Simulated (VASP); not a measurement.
# CaH3Pd (Pm-3m) in VASP: further runs

CaH3Pd is run at these levels: r2SCAN; tasks: single point, relaxation of cell and atoms.

Program: VASP 6.6.1. These are calculated values, not measurements. Logs are shortened: lines on timing, memory, paths and dates and some standing lists are left out, and cuts for length are marked.

### Step 1. The cell of the first run

Symmetry: Pm-3m, No. 221, cubic system. Conventional cell: a = 3.700 Å, b = 3.700 Å, c = 3.700 Å, α = 90.00°, β = 90.00°, γ = 90.00°. Ca (site symmetry m-3m) has 12 H at 2.62 Å and 8 Pd at 3.20 Å within 3.5 Å. Within 2.5 Å of H (site symmetry 4/mmm) lie 2 Pd at 1.85 Å. Pd (site symmetry m-3m) has 6 H at 1.85 Å within 2.5 Å.

### Step 2. Single point, r2SCAN

POSCAR

```
CaH3Pd
1.0
    3.7003659972      0.0000000000      0.0000000000
    0.0000000000      3.7003659972      0.0000000000
    0.0000000000      0.0000000000      3.7003659972
Ca H Pd
1 3 1
Direct
    0.5000000000      0.5000000000      0.5000000000
    0.5000000000      0.0000000000      0.0000000000
    0.0000000000      0.5000000000      0.0000000000
    0.0000000000      0.0000000000      0.5000000000
    0.0000000000      0.0000000000      0.0000000000
```

INCAR.step1

```
PREC = Accurate
ENCUT = 520
ISMEAR = 0
SIGMA = 0.1
LREAL = False
LASPH = True
NELM = 100
NBANDS = 20
GGA = PE
ALGO = Normal
EDIFF = 1E-4
LWAVE = True
LCHARG = False
```

INCAR.step2

```
PREC = Accurate
ENCUT = 520
EDIFF = 1E-7
ISMEAR = 0
SIGMA = 0.1
LREAL = False
LASPH = True
NELM = 100
ALGO = Normal
ISIF = 2
LWAVE = False
LCHARG = False
METAGGA = R2SCAN
LMIXTAU = True
NBANDS = 20
ISTART = 1
```

KPOINTS

```
regular mesh
0
Gamma
  10 10 10
```

Potentials or basis: VASP PAW PBE potentials, release 64 (Ca_sv, H, Pd).

On the command line:

```sh
$ cat potpaw_PBE.64/Ca_sv/POTCAR potpaw_PBE.64/H/POTCAR potpaw_PBE.64/Pd/POTCAR > POTCAR
$ cp INCAR.step1 INCAR
$ mpirun -np 1 vasp_std > vasp.out
$ cp INCAR.step2 INCAR
$ mpirun -np 1 vasp_std > vasp.out
```

OUTCAR:

```text
PREC = Accurate
   ENCUT = 520
   EDIFF = 1E-7
   ISMEAR = 0
   LREAL = False
   LASPH = True
   NELM = 100
   ISIF = 2
   METAGGA = R2SCAN
   ISTART = 1

 ion  position               nearest neighbor table
   1  0.500  0.500  0.500-   5 3.20   5 3.20   5 3.20   5 3.20   5 3.20   5 3.20   5 3.20   5 3.20

   2  0.500  0.000  0.000-   5 1.85   5 1.85
   3  0.000  0.500  0.000-   5 1.85   5 1.85
   4  0.000  0.000  0.500-   5 1.85   5 1.85
   5  0.000  0.000  0.000-   2 1.85   3 1.85   4 1.85   4 1.85   3 1.85   2 1.85   1 3.20   1 3.20
                             1 3.20   1 3.20   1 3.20   1 3.20   1 3.20   1 3.20

  LATTYP: Found a simple cubic cell.
 ALAT       =     3.7003659972

  Lattice vectors:

 A1 = (   3.7003659972,   0.0000000000,   0.0000000000)
 A2 = (   0.0000000000,   3.7003659972,   0.0000000000)
 A3 = (   0.0000000000,   0.0000000000,   3.7003659972)

Analysis of symmetry for initial positions (statically):
=====================================================================
 Subroutine PRICEL returns:
 Original cell was already a primitive cell.

 Routine SETGRP: Setting up the symmetry group for a
 simple cubic supercell.

 Subroutine GETGRP returns: Found 48 space group operations
 (whereof 48 operations were pure point group operations)
 out of a pool of 48 trial point group operations.

The static configuration has the point symmetry O_h .

Analysis of symmetry for dynamics (positions and initial velocities):
=====================================================================
 Subroutine PRICEL returns:
 Original cell was already a primitive cell.

 Routine SETGRP: Setting up the symmetry group for a
 simple cubic supercell.

 Subroutine GETGRP returns: Found 48 space group operations
 (whereof 48 operations were pure point group operations)
 out of a pool of 48 trial point group operations.

The dynamic configuration has the point symmetry O_h .

 Subroutine INISYM returns: Found 48 space group operations
 (whereof 48 operations are pure point group operations),
 and found     1 'primitive' translations

----------------------------------------------------------------------------------------

                                     Primitive cell

  volume of cell :      50.6680

  direct lattice vectors                    reciprocal lattice vectors
     3.700365997  0.000000000  0.000000000     0.270243538  0.000000000  0.000000000
     0.000000000  3.700365997  0.000000000     0.000000000  0.270243538  0.000000000
     0.000000000  0.000000000  3.700365997     0.000000000  0.000000000  0.270243538

  length of vectors
     3.700365997  3.700365997  3.700365997     0.270243538  0.270243538  0.270243538

  position of ions in fractional coordinates (direct lattice)
     0.500000000  0.500000000  0.500000000
     0.500000000  0.000000000  0.000000000
     0.000000000  0.500000000  0.000000000
     0.000000000  0.000000000  0.500000000
     0.000000000  0.000000000  0.000000000

  ion indices of the primitive-cell ions
   primitive index   ion index
                 1           1
                 2           2
                 3           3
                 4           4
                 5           5

----------------------------------------------------------------------------------------

 KPOINTS: regular mesh

Automatic generation of k-mesh.
 Grid dimensions read from file:
 generate k-points for:   10   10   10

 Generating k-lattice:

  Cartesian coordinates                     Fractional coordinates (reciprocal lattice)
     0.027024354  0.000000000  0.000000000     0.100000000  0.000000000  0.000000000
     0.000000000  0.027024354  0.000000000     0.000000000  0.100000000  0.000000000
     0.000000000  0.000000000  0.027024354     0.000000000  0.000000000  0.100000000

  Length of vectors
     0.027024354  0.027024354  0.027024354

  Shift w.r.t. Gamma in fractional coordinates (k-lattice)
     0.000000000  0.000000000  0.000000000

 Subroutine IBZKPT returns following result:
 ===========================================

 Found     56 irreducible k-points:

 Following reciprocal coordinates:
            Coordinates               Weight
  0.000000  0.000000  0.000000      1.000000
  0.100000  0.000000  0.000000      6.000000
  0.200000  0.000000  0.000000      6.000000
  0.300000  0.000000  0.000000      6.000000
  0.400000  0.000000  0.000000      6.000000
  0.500000  0.000000  0.000000      3.000000
[... 16 lines left out ...]
  0.200000  0.100000  0.100000     24.000000
  0.300000  0.100000  0.100000     24.000000
 [... further k-points ...]
   k-points           NKPTS =     56   k-points in BZ     NKDIM =     56   number of bands    NBANDS=     20
   number of dos      NEDOS =    301   number of ions     NIONS =      5
   total plane-waves  NPLWV =  21952
   dimension x,y,z NGX =    28 NGY =   28 NGZ =   28
   dimension x,y,z NGXF=    56 NGYF=   56 NGZF=   56
   ions per type =               1   3   1
[... 32 lines left out ...]
     AMIX_MAG =   1.60;   BMIX_MAG =  1.00
  volume/ion in A,a.u.               =      10.13        68.38
  Fermi-wavevector in a.u.,A,eV,Ry     =   1.258170  2.377597 21.537920  1.582992
  Thomas-Fermi vector in A             =   2.391793
   LORBIT       =      0    0 simple, 1 ext, 2 COOP (PROOUT), +10 PAW based schemes
   METAGGA = R2SCAN    functional components
   LHFCALC =     F    Hartree Fock is set to
   AEXX    =    0.0000 exact exchange contribution
   IVDW    =     0    specifies the selected vdW correction
   LEPSILON=     F    determine dielectric tensor
   LRPA    =     F    only Hartree local field effects (RPA)
 non-spin polarized calculation
 Gauss-broadening in eV      SIGMA  =   0.10
  energy-cutoff  :      520.00
  volume of cell :       50.67
 maximum number of plane-waves:      1406
 NGX is ok and might be reduce to    28
   NGX = 13   NGY = 13   NGZ = 13

 number of electron      22.9999990 magnetization

 Free energy of the ion-electron system (eV)
  ---------------------------------------------------
  ext. energy  EPLUGINS =         0.00000000
  ---------------------------------------------------
  free energy    TOTEN  =       -43.23983821 eV

  energy without entropy =      -43.23613488  energy(sigma->0) =      -43.23798655

 E-fermi :   6.1034     XC(G=0): -11.2639

 val. band max:        5.9847000467   @ k =   0.4000   0.2000   0.2000
 cond. band min:       6.1390176140   @ k =   0.2000   0.1000   0.0000
 fundamental gap:      0.1543175673
 Fermi energy:         6.1033995003

 k-point     1 :       0.0000    0.0000    0.0000
  band No.  band energies     occupation
      1     -37.4434      2.00000
      2     -17.5337      2.00000
      3     -17.5337      2.00000
      4     -17.5337      2.00000
      5      -3.9952      2.00000
      6      -1.5843      2.00000
[... 12 lines left out ...]
     19      11.6695      0.00000
     20      11.6695      0.00000

 k-point     2 :       0.1000    0.0000    0.0000
  band No.  band energies     occupation
      1     -37.4424      2.00000
      2     -17.5497      2.00000
      3     -17.5326      2.00000
      4     -17.5326      2.00000
      5      -3.8764      2.00000
      6      -1.5602      2.00000
[... 12 lines left out ...]
     19      11.5379      0.00000
     20      12.1015      0.00000

 k-point     3 :       0.2000    0.0000    0.0000
  band No.  band energies     occupation
      1     -37.4397      2.00000
      2     -17.5912      2.00000
      3     -17.5297      2.00000
      4     -17.5297      2.00000
      5      -3.5446      2.00000
      6      -1.4958      2.00000
[... 12 lines left out ...]
     19      12.6264      0.00000
     20      12.6264      0.00000

 k-point     4 :       0.3000    0.0000    0.0000
  band No.  band energies     occupation
      1     -37.4364      2.00000
      2     -17.6420      2.00000
      3     -17.5260      2.00000
      4     -17.5260      2.00000
      5      -3.0854      2.00000
      6      -1.4135      2.00000
[... 429 lines left out ...]
 k-point    23 :       0.2000    0.1000    0.1000
  band No.  band energies     occupation
      1     -37.4377      2.00000
      2     -17.5879      2.00000
      3     -17.5445      2.00000
      4     -17.5419      2.00000
      5      -3.3168      2.00000
      6      -1.3833      2.00000
[... 12 lines left out ...]
     19      13.1391      0.00000
     20      13.2980      0.00000

 k-point    24 :       0.3000    0.1000    0.1000
  band No.  band energies     occupation
      1     -37.4345      2.00000
      2     -17.6371      2.00000
      3     -17.5400      2.00000
      4     -17.5379      2.00000
      5      -2.8721      2.00000
      6      -1.3100      2.00000
[... 12 lines left out ...]
     19      13.9682      0.00000
     20      14.1561      0.00000

 [... further k-points ...]

------------------------ aborting loop because EDIFF is reached ----------------------------------------

  FORCE on cell =-STRESS in cart. coord.  units (eV):
  Direction    XX          YY          ZZ          XY          YZ          ZX
  --------------------------------------------------------------------------------------
  -------------------------------------------------------------------------------------
  Total        0.0899148      0.0899148      0.0899148     -0.0000000      0.0000000     -0.0000000
  in kB        2.8432028      2.8432028      2.8432028     -0.0000000      0.0000000     -0.0000000
  external PRESSURE =       2.8432028 kB  Pullay stress =       0.0000000 kB

 VOLUME and BASIS-vectors are now :
 -----------------------------------------------------------------------------
  energy-cutoff  :      520.00
  volume of cell :       50.67
      direct lattice vectors                 reciprocal lattice vectors
     3.700365997  0.000000000  0.000000000     0.270243538  0.000000000  0.000000000
     0.000000000  3.700365997  0.000000000     0.000000000  0.270243538  0.000000000
     0.000000000  0.000000000  3.700365997     0.000000000  0.000000000  0.270243538

 POSITION                                       TOTAL-FORCE (eV/Angst)
 -----------------------------------------------------------------------------------
      1.85018      1.85018      1.85018         0.000000      0.000000      0.000000
      1.85018      0.00000      0.00000         0.000000      0.000000      0.000000
      0.00000      1.85018      0.00000         0.000000      0.000000      0.000000
      0.00000      0.00000      1.85018         0.000000      0.000000      0.000000
      0.00000      0.00000      0.00000         0.000000      0.000000      0.000000
 -----------------------------------------------------------------------------------
    total drift:                               -0.000000      0.000000      0.000000

  FREE ENERGIE OF THE ION-ELECTRON SYSTEM (eV)
  ---------------------------------------------------
  free  energy   TOTEN  =       -43.2398382122 eV

  energy  without entropy=      -43.2361348838  energy(sigma->0) =      -43.23798655
```

It took 2.6 min on 1 thread of Intel Xeon Platinum 8259CL at 2.50GHz (Skylake/Cascade Lake), shared host; peak memory 0.21 GiB.

Results:

```
Free energy            : -43.2398 eV
Pressure               : 0.3 GPa
Band gap on the k mesh : zero (an odd number of electrons rules out a gap without spin polarisation)
```

Levels at points of the mesh, in eV from the Fermi level:
```
           k point  band 10  band 11  band 12  band 13  band 14  band 15
(0.00, 0.00, 0.00)    -3.64     1.57     1.57     4.45     4.45     4.45
(0.50, 0.00, 0.00)    -3.55    -3.03     1.35     2.07     2.07     3.83
(0.50, 0.50, 0.00)    -4.10    -3.59    -2.29     1.96     3.82     3.82
(0.50, 0.50, 0.50)    -4.49    -3.57    -3.57     1.32     5.13     5.13
```

Caveat: the PAW data sets were made with another functional, which shifts forces and pressure a little.

(Continued in part 2 of 2.)
